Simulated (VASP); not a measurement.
# CaSi2Au2 (I4/mmm) in VASP: further runs

CaSi2Au2 is run at these levels: PBEsol; tasks: relaxation of cell and atoms, single point.

Everything below comes from runs of VASP 6.6.1. Logs are shortened: lines on timing, memory, paths and dates and some standing lists are left out, and cuts for length are marked.

## 1. The cell of the first run

It takes space group I4/mmm (No. 139, tetragonal). Conventional cell: a = 4.320 Å, b = 4.320 Å, c = 10.020 Å, α = 90.00°, β = 90.00°, γ = 90.00°. Within 4.4 Å of Ca (site symmetry 4/mmm) lie 8 Au at 3.31 Å and 10 Si at 3.35 to 3.63 Å and 4 Ca at 4.32 Å. Si (site symmetry 4mm) has 4 Au at 2.43 Å and 1 Si at 2.77 Å within 3.2 Å. Au (site symmetry -4m2) has 4 Si at 2.43 Å and 4 Au at 3.05 Å and 4 Ca at 3.31 Å within 3.4 Å.

## 2. Relaxation of cell and atoms, PBEsol

File INCAR:

```
SYSTEM = CaSi2Au2
ALGO = Fast
EDIFF = 1E-7
EDIFFG = -0.05
ENCUT = 600
GGA = PS
IBRION = 2
ISIF = 3
ISMEAR = 0
LASPH = .TRUE.
LCHARG = .FALSE.
LREAL = .FALSE.
LWAVE = .FALSE.
NELM = 80
NSW = 100
PREC = Accurate
SIGMA = 0.1
```

File KPOINTS:

```
k-points
0
G
  6 6 6
  0 0 0
```

File POSCAR:

```
CaSi2Au2
1.0
   -2.1600000000      2.1600000000      5.0100000000
    2.1600000000     -2.1600000000      5.0100000000
    2.1600000000      2.1600000000     -5.0100000000
Ca Si Au
1 2 2
Direct
    0.0000000000      0.0000000000      0.0000000000
    0.3620000000      0.3620000000      0.0000000000
    0.6380000000      0.6380000000      0.0000000000
    0.7500000000      0.2500000000      0.5000000000
    0.2500000000      0.7500000000      0.5000000000
```

Potentials or basis: VASP PAW PBE potentials, release 64 (Ca_sv, Si, Au).

Started as:

```sh
> cat potpaw_PBE.64/Ca_sv/POTCAR potpaw_PBE.64/Si/POTCAR potpaw_PBE.64/Au/POTCAR > POTCAR
> mpirun -np 1 vasp_std > vasp.out
```

OUTCAR:

```text
SYSTEM = CaSi2Au2
   EDIFF = 1E-7
   EDIFFG = -0.05
   ENCUT = 600
   GGA = PS
   IBRION = 2
   ISIF = 3
   ISMEAR = 0
   LASPH = .TRUE.
   LREAL = .FALSE.
   NELM = 80
   NSW = 100
   PREC = Accurate

 ion  position               nearest neighbor table
   1  0.000  0.000  0.000-   4 3.31   5 3.31   4 3.31   5 3.31   4 3.31   5 3.31   4 3.31   5 3.31

   2  0.362  0.362  0.000-   4 2.43   5 2.43   5 2.43   4 2.43   3 2.77
   3  0.638  0.638  0.000-   5 2.43   4 2.43   4 2.43   5 2.43   2 2.77
   4  0.750  0.250  0.500-   2 2.43   3 2.43   2 2.43   3 2.43   5 3.05   5 3.05   5 3.05   5 3.05
                             1 3.31   1 3.31   1 3.31   1 3.31
   5  0.250  0.750  0.500-   2 2.43   3 2.43   2 2.43   3 2.43   4 3.05   4 3.05   4 3.05   4 3.05
                             1 3.31   1 3.31   1 3.31   1 3.31

  LATTYP: Found a body centered tetragonal cell.
 ALAT       =     4.3200000000
 C/A-ratio  =     2.3194444444

  Lattice vectors:

 A1 = (  -2.1600000000,   2.1600000000,   5.0100000000)
 A2 = (   2.1600000000,  -2.1600000000,   5.0100000000)
 A3 = (   2.1600000000,   2.1600000000,  -5.0100000000)

Analysis of symmetry for initial positions (statically):
=====================================================================
 Subroutine PRICEL returns:
 Original cell was already a primitive cell.

 Routine SETGRP: Setting up the symmetry group for a
 body centered tetragonal supercell.

 Subroutine GETGRP returns: Found 16 space group operations
 (whereof 16 operations were pure point group operations)
 out of a pool of 16 trial point group operations.

The static configuration has the point symmetry D_4h.

Analysis of symmetry for dynamics (positions and initial velocities):
=====================================================================
 Subroutine PRICEL returns:
 Original cell was already a primitive cell.

 Routine SETGRP: Setting up the symmetry group for a
 body centered tetragonal supercell.

 Subroutine GETGRP returns: Found 16 space group operations
 (whereof 16 operations were pure point group operations)
 out of a pool of 16 trial point group operations.

The dynamic configuration has the point symmetry D_4h.

 Subroutine INISYM returns: Found 16 space group operations
 (whereof 16 operations are pure point group operations),
 and found     1 'primitive' translations

[... 123 lines left out ...]
  Thomas-Fermi vector in A             =   2.368284
   LORBIT       =      0    0 simple, 1 ext, 2 COOP (PROOUT), +10 PAW based schemes
   GGA     = PS    functional components
   LHFCALC =     F    Hartree Fock is set to
   AEXX    =    0.0000 exact exchange contribution
   IVDW    =     0    specifies the selected vdW correction
   LEPSILON=     F    determine dielectric tensor
   LRPA    =     F    only Hartree local field effects (RPA)
 conjugate gradient relaxation of ions
 non-spin polarized calculation
 RMM-DIIS sequential band-by-band and
 Gauss-broadening in eV      SIGMA  =   0.10
  energy-cutoff  :      600.00
  volume of cell :       93.50
 maximum number of plane-waves:      3156
   NGX = 23   NGY = 23   NGZ = 23

--------------------------------------- Ionic step        1  -------------------------------------------

 number of electron      40.0000003 magnetization

 Free energy of the ion-electron system (eV)
  ---------------------------------------------------
  ext. energy  EPLUGINS =         0.00000000
  ---------------------------------------------------
  free energy    TOTEN  =       -23.52567459 eV

  energy without entropy =      -23.51233061  energy(sigma->0) =      -23.51900260

------------------------ aborting loop because EDIFF is reached ----------------------------------------

  FORCE on cell =-STRESS in cart. coord.  units (eV):
  Direction    XX          YY          ZZ          XY          YZ          ZX
  --------------------------------------------------------------------------------------
  -------------------------------------------------------------------------------------
  Total        4.7702885      4.7702885     -0.3931714      0.0000000      0.0000000      0.0000000
  in kB       81.7428937     81.7428937     -6.7373218      0.0000000      0.0000000      0.0000000
  external PRESSURE =      52.2494885 kB  Pullay stress =       0.0000000 kB
[... 98 lines left out ...]
  FREE ENERGIE OF THE ION-ELECTRON SYSTEM (eV)
  ---------------------------------------------------
  free  energy   TOTEN  =       -23.9125567550 eV

  energy  without entropy=      -23.9002192612  energy(sigma->0) =      -23.90638801

[... ionic steps 4 to 9 ...]

--------------------------------------- Ionic step       10  -------------------------------------------

 number of electron      40.0000003 magnetization

------------------------ aborting loop because EDIFF is reached ----------------------------------------
[... 73 lines left out ...]
--------------------------------------- Ionic step       12  -------------------------------------------

 number of electron      40.0000002 magnetization

 Free energy of the ion-electron system (eV)
  ---------------------------------------------------
  ext. energy  EPLUGINS =         0.00000000
  ---------------------------------------------------
  free energy    TOTEN  =       -24.20844043 eV

  energy without entropy =      -24.20097833  energy(sigma->0) =      -24.20470938

 E-fermi :   7.6089     XC(G=0): -11.1255

 val. band max:        7.5831491084   @ k =  -0.1667   0.1667   0.1667
 cond. band min:       7.7241883269   @ k =   0.5000   0.5000   0.5000
 fundamental gap:      0.1410392185
 Fermi energy:         7.6089255183

 k-point     1 :       0.0000    0.0000    0.0000
  band No.  band energies     occupation
      1     -32.9437      2.00000
      2     -14.0841      2.00000
      3     -14.0528      2.00000
      4     -14.0528      2.00000
      5      -3.7537      2.00000
      6      -0.9629      2.00000
[... 637 lines left out ...]
     23      10.9188      0.00000
     24      11.1045      0.00000

 [... further k-points ...]

------------------------ aborting loop because EDIFF is reached ----------------------------------------

  FORCE on cell =-STRESS in cart. coord.  units (eV):
  Direction    XX          YY          ZZ          XY          YZ          ZX
  --------------------------------------------------------------------------------------
  -------------------------------------------------------------------------------------
  Total        0.0504991      0.0504991     -0.0239636      0.0000000      0.0000000      0.0000000
  in kB        0.8757251      0.8757251     -0.4155630      0.0000000      0.0000000      0.0000000
  external PRESSURE =       0.4452957 kB  Pullay stress =       0.0000000 kB
[... 20 lines left out ...]
  FREE ENERGIE OF THE ION-ELECTRON SYSTEM (eV)
  ---------------------------------------------------
  free  energy   TOTEN  =       -24.2084404298 eV

  energy  without entropy=      -24.2009783305  energy(sigma->0) =      -24.20470938

 reached required accuracy - stopping structural energy minimisation
```

It took 62 min on 1 thread of Intel Xeon 8259CL, shared host; peak memory 0.4 GiB.

Results:

| Quantity | Value |
| --- | --- |
| Free energy | -24.2084 eV |
| Relaxed volume | 18.48 Å³/atom |
| Relaxed cell | a = 5.867 Å, b = 5.867 Å, c = 5.867 Å, α = 137.12°, β = 137.12°, γ = 62.26° |
| Space group after relaxing (to 0.1 Å) | I4/mmm (No. 139) |
| Energy gained by relaxing | 136.6 meV/atom |
| Ionic steps | 12 |
| Pressure after relaxing | 0.0 GPa |
| Largest force after relaxing | 0.018 eV/Å |
| Band gap on the k mesh | zero (bands 20 and 21 overlap by 2.98 eV) |

Forces in eV/Å, atoms in the order of the input:
```
Ca   0.000  0.000  0.000
Si   0.000  0.000  0.018
Si   0.000  0.000 -0.018
Au   0.000  0.000  0.000
Au   0.000  0.000  0.000
```

Stress tensor (GPa, compression positive):
```
 0.09  0.00  0.00
 0.00  0.09  0.00
 0.00  0.00 -0.04
```

The path:
```
step  energy change (eV)  largest force (eV/Å)  pressure (GPa)  volume (Å³)
   1              0.0000                2.5074            5.22        93.50
   2             -0.3658                0.6927           -7.15       101.92
   3             -0.3869                1.0427           -5.29       100.10
   4             -0.6112                0.2245           -1.39        94.47
   5             -0.6132                0.0330           -1.83        94.91
   6             -0.6445                0.4006            1.19        92.22
   7             -0.6449                0.3610            0.90        92.46
   8             -0.6657                0.2837            0.35        92.72
   9             -0.6786                0.1949           -0.44        93.06
  10             -0.6796                0.1679           -0.69        93.16
  11             -0.6815                0.0861            0.55        91.92
  12             -0.6828                0.0184            0.04        92.39
```

Final structure:
```cif
data_structure
_symmetry_space_group_name_H-M 'P 1'
_symmetry_Int_Tables_number 1
_cell_length_a 5.8669
_cell_length_b 5.8669
_cell_length_c 5.8669
_cell_angle_alpha 137.119
_cell_angle_beta 137.119
_cell_angle_gamma 62.255
_cell_volume 92.39
loop_
_atom_site_label
_atom_site_type_symbol
_atom_site_fract_x
_atom_site_fract_y
_atom_site_fract_z
_atom_site_occupancy
Ca1 Ca 0.00000 0.00000 0.00000 1
Si1 Si 0.38542 0.38542 0.00000 1
Si2 Si 0.61458 0.61458 0.00000 1
Au1 Au 0.75000 0.25000 0.50000 1
Au2 Au 0.25000 0.75000 0.50000 1
```

Caveat: the PAW data sets were made with another functional, which shifts forces and pressure a little; spin-orbit coupling is left out, which moves the levels of the heavy elements.

(Part 1 of 2 ends here.)

The gap in the log of VASP goes by the Fermi energy; the results here count the filled bands.